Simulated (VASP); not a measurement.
# Interstitial C in a supercell of ZrN, part 4 of 6

Wanted: what interstitial C costs in ZrN and how the lattice relaxes round it. The start is a cell from a database of measured crystal structures.

VASP 6.6.1, plane waves and PAW; the level of theory is named at each step.

Still holding for the runs below: The k-mesh is coarse for a metal.

So far. Step 5 (Relaxing the atoms): The run ended after 7 ionic steps, 0.024 eV below its first step, once the forces on the free atoms met EDIFFG = -0.03. Step 5 (Relaxing the atoms): Energy at zero smearing: -16.60768 eV.

The database entry behind the starting cell differs from later determinations by our own check (an axis about 0.5 % long against later determinations), so it need not match the best structure at ambient conditions.

**6. Reference Zr**

This step: PBE; plane waves and PAW (Zr_sv) (VASP 6.6.1).

System of this step: Zr. The structure is hexagonal, space group P6_3/mmc (No. 194). Conventional cell: a = 3.230 Å, b = 3.230 Å, c = 5.145 Å, α = 90.00°, β = 90.00°, γ = 120.00°. Zr has 12 Zr at 3.18 to 3.23 Å nearest.

Zr is not exchanged here; its energy serves the host's formation enthalpy.

File INCAR:

```
SYSTEM = Zr
PREC = Normal
ENCUT = 400
EDIFF = 1E-05
NELM = 120
ISMEAR = 1
SIGMA = 0.1
LREAL = Auto
ALGO = Fast
GGA = PE
NBANDS = 18
LORBIT = 11
LWAVE = .FALSE.
LCHARG = .FALSE.
KPAR = 4
IBRION = 2
NSW = 25
ISIF = 3
EDIFFG = -0.02
POTIM = 0.4
```

File POSCAR:

```
Zr
1.0
    3.2300000000      0.0000000000      0.0000000000
   -1.6150000000      2.7972620542      0.0000000000
    0.0000000000      0.0000000000      5.1453900000
Zr
2
Direct
    0.0000000000      0.0000000000      0.0000000000
    0.3333333333      0.6666666667      0.5000000000
```

File KPOINTS:

```
Automatic mesh
0
Gamma
9 9 5
0 0 0
```

The projector-augmented-wave data sets are Zr_sv (PBE family, release 64).

Started as:

```
> mpirun -np 4 vasp_std
```

The log of the run:

```text
[banner, memory and clock lines left out]
running    4 mpi-ranks, on    1 nodes
 distrk:  each k-point on    1 cores,    4 groups
 distr:  one band on    1 cores,    1 groups

 POSCAR found type information on POSCAR Zr
 POSCAR found :  1 types and       2 ions
 [... a notice as in an earlier step ...]

 LDA part: xc-table for (Slater+PW92), standard interpolation
 POSCAR, INCAR and KPOINTS ok, starting setup
 FFT: planning ... GRIDC
 FFT: planning ... GRID_SOFT
 FFT: planning ... GRID
 WAVECAR not read
 entering main loop
       N       E                     dE             d eps       ncg     rms          rms(c)
DAV:   1     0.188614013578E+03    0.18861E+03   -0.11933E+04  1296   0.111E+03
DAV:   2    -0.602728655904E+01   -0.19464E+03   -0.19192E+03  1548   0.344E+02
DAV:   3    -0.175073011430E+02   -0.11480E+02   -0.11360E+02  2292   0.618E+01
DAV:   4    -0.177457913528E+02   -0.23849E+00   -0.23816E+00  1528   0.890E+00
DAV:   5    -0.177539633261E+02   -0.81720E-02   -0.81670E-02  1946   0.113E+00    0.143E+01
RMM:   6    -0.171478600084E+02    0.60610E+00   -0.84888E-01  1329   0.684E+00    0.586E+00
RMM:   7    -0.170253236550E+02    0.12254E+00   -0.86581E-01  1368   0.568E+00    0.120E+00
RMM:   8    -0.170392857887E+02   -0.13962E-01   -0.10910E-01  1506   0.238E+00    0.715E-01
RMM:   9    -0.170422802514E+02   -0.29945E-02   -0.39931E-02  1586   0.130E+00    0.352E-01
RMM:  10    -0.170415575515E+02    0.72270E-03   -0.97075E-03  1439   0.875E-01    0.104E-01
RMM:  11    -0.170417142453E+02   -0.15669E-03   -0.28125E-03  1706   0.334E-01    0.415E-02
RMM:  12    -0.170417952741E+02   -0.81029E-04   -0.76840E-04  1760   0.152E-01    0.299E-02
RMM:  13    -0.170418338584E+02   -0.38584E-04   -0.25539E-04  1605   0.857E-02    0.200E-02
RMM:  14    -0.170418476618E+02   -0.13803E-04   -0.11615E-04  1339   0.559E-02    0.887E-03
RMM:  15    -0.170418548274E+02   -0.71656E-05   -0.54396E-05  1165   0.378E-02
   1 F= -.17041855E+02 E0= -.17041440E+02  d E =-.170419E+02
 curvature:   0.00 expect dE= 0.000E+00 dE for cont linesearch  0.000E+00
 trial: gam= 0.00000 g(F)=  0.412E-46 g(S)=  0.252E-02 ort = 0.000E+00 (trialstep = 0.100E+01)
 search vector abs. value=  0.252E-02
 bond charge predicted
       N       E                     dE             d eps       ncg     rms          rms(c)
DAV:   1    -0.170616243219E+02   -0.19777E-01   -0.72578E-01  1552   0.790E+00    0.118E+00
RMM:   2    -0.170447775612E+02    0.16847E-01   -0.38281E-02  1396   0.175E+00    0.403E-01
RMM:   3    -0.170416230171E+02    0.31545E-02   -0.24578E-02  1439   0.111E+00    0.285E-01
RMM:   4    -0.170425123345E+02   -0.88932E-03   -0.55518E-03  1562   0.444E-01    0.107E-01
RMM:   5    -0.170426813625E+02   -0.16903E-03   -0.31795E-03  1618   0.320E-01    0.100E-01
RMM:   6    -0.170427918198E+02   -0.11046E-03   -0.11220E-03  1735   0.150E-01    0.125E-01
RMM:   7    -0.170428343103E+02   -0.42491E-04   -0.40118E-04  1534   0.140E-01    0.303E-02
RMM:   8    -0.170428498803E+02   -0.15570E-04   -0.15590E-04  1412   0.623E-02    0.370E-02
RMM:   9    -0.170428548540E+02   -0.49737E-05   -0.48197E-05  1172   0.319E-02
   2 F= -.17042855E+02 E0= -.17042577E+02  d E =-.100003E-02
[...]
3 F= -.17042879E+02 E0= -.17042582E+02  d E =-.102433E-02
[...]
4 F= -.17043197E+02 E0= -.17042918E+02  d E =-.317582E-03
 trial-energy change:   -0.000318  1 .order   -0.000309   -0.000478   -0.000140
 step:   1.3757(harm=  1.3757)  dis= 0.00000  next Energy=   -17.043217 (dE=-0.338E-03)
 bond charge predicted
       N       E                     dE             d eps       ncg     rms          rms(c)
DAV:   1    -0.170435974531E+02   -0.40354E-03   -0.20765E-02  1516   0.128E+00    0.139E-01
RMM:   2    -0.170432705758E+02    0.32688E-03   -0.60122E-04  1393   0.212E-01    0.551E-02
RMM:   3    -0.170431969976E+02    0.73578E-04   -0.33251E-04  1453   0.135E-01    0.277E-02
WARNING in EDDRMM: call to ZHEGV failed, returncode =   6  3     11
RMM:   4    -0.170432123947E+02   -0.15397E-04   -0.94128E-05  1218   0.574E-02    0.991E-03
RMM:   5    -0.170432152611E+02   -0.28664E-05   -0.47227E-05  1070   0.356E-02
   5 F= -.17043215E+02 E0= -.17042945E+02  d E =-.336106E-03
 curvature:  -0.83 expect dE=-0.226E-05 dE for cont linesearch -0.170E-05
 trial: gam= 0.00000 g(F)=  0.561E-49 g(S)=  0.271E-05 ort =-0.349E-04 (trialstep = 0.105E+01)
 search vector abs. value=  0.271E-05
 reached required accuracy - stopping structural energy minimisation
```

The job ended after 14 s (4 MPI ranks of Intel Xeon Platinum 8488C (Sapphire Rapids), shared host; peak memory 0.56 GiB; 53 s of CPU time).

OUTCAR, selected parts (step 6):

```text
   k-points           NKPTS =     36   k-points in BZ     NKDIM =     36   number of bands    NBANDS=     18

   ENCUT  =  400.0 eV  29.40 Ry    5.42 a.u.   5.27  5.27  8.39*2*pi/ulx,y,z

   NELECT =      24.0000    total number of electrons

 E-fermi :   8.9824

 k-point     1 :       0.0000    0.0000    0.0000
  band No.  band energies     occupation
    ...
      6     -17.4178      2.00000
      7     -17.3971      2.00000
      8     -17.3971      2.00000
      9       3.3114      2.00000
     10       5.9321      2.00000
     11       9.8396     -0.00000
     12       9.8396     -0.00000
     13       9.8800     -0.00000
     14      10.0342     -0.00000
     15      10.5051     -0.00000
    ...

  Total        0.0083551      0.0083551     -0.0009644      0.0000000     -0.0000000      0.0000000
  in kB        0.2866115      0.2866115     -0.0330823      0.0000000     -0.0000000      0.0000000
  external PRESSURE =       0.1800469 kB  Pullay stress =       0.0000000 kB

 POSITION                                       TOTAL-FORCE (eV/Angst)
 -----------------------------------------------------------------------------------
      0.00000      0.00000      0.00000        -0.000000      0.000000      0.000000
     -0.00000      1.86122      2.59470         0.000000     -0.000000     -0.000000
 -----------------------------------------------------------------------------------
    total drift:                                0.000000     -0.000000     -0.000000

  FREE ENERGIE OF THE ION-ELECTRON SYSTEM (eV)
  ---------------------------------------------------
  free  energy   TOTEN  =       -17.0432152611 eV

  energy  without entropy=      -17.0424052615  energy(sigma->0) =      -17.04294526

[... 1 part as in an earlier step ...]

[... 15 further parts left out ...]
```

CONTCAR:

```
Zr
   1.00000000000000
     3.2237318193211704   -0.0000000000000000    0.0000000000000000
    -1.6118659096605852    2.7918336504967609    0.0000000000000000
     0.0000000000000000   -0.0000000000000000    5.1894093783187936
  Zr
     2
Direct
     0.0000000000000000    0.0000000000000000    0.0000000000000000
     0.3333333332999970    0.6666666667000030    0.5000000000000000
```

The run keeps the 24 symmetry operations of its start, so it cannot find a distortion of lower symmetry.

Step by step:

```tsv
step	energy less that of the first step (eV)	largest force (eV/Å)	pressure (GPa)	volume (Å³)
1	0.0000	0.0000	0.52	46.49
2	-0.0010	0.0000	-0.28	46.89
3	-0.0010	0.0000	-0.23	46.84
4	-0.0013	0.0000	-0.12	46.74
5	-0.0014	0.0000	0.02	46.71
```

```tsv
conventional cell, symmetrised	before	after	change
a (Å)	3.230	3.224	-0.2 %
b (Å)	3.230	3.224	-0.2 %
c (Å)	5.145	5.189	+0.9 %
volume (Å³/atom)	23.24	23.35	+0.5 %
```

Final coordinates:

```
Zr
1.0
     3.22373    0.00000    0.00000
    -1.61187    2.79183    0.00000
     0.00000    0.00000    5.18941
Zr
2
Direct
  0.00000 0.00000 0.00000
  0.33333 0.66667 0.50000
```

This step gave:

```
electronic cycles                               : 41
electrons                                       : 24
free energy (TOTEN)                             : -17.04 eV
energy at zero smearing                         : -17.04 eV
Fermi energy                                    : 8.982 eV
labelled metallic, from the levels on this mesh : yes
```

The run ended after 5 ionic steps, 0.001 eV below its first step, once forces and stress met EDIFFG = -0.02.

Energy at zero smearing: -17.04295 eV.

(Continued in part 5 of 6.)

[Lines on the potential files, build, host, timing and source positions are cut from VASP's logs without a mark.]

[Logs are printed without paths, hosts, clocks, repeated set-up lines and the standing remarks that a program may print on its own settings, such as how far it seeks lower states.]

[Hosts, paths, dates, database ids (printed as entryN), source tags and the programs' standing remarks are cut or masked in the printed files.]

[In band tables of VASP the shares of atoms and orbitals are scaled to a sum of 1 inside the atoms' spheres.]

[Runs that stopped without an error message from VASP are left out.]
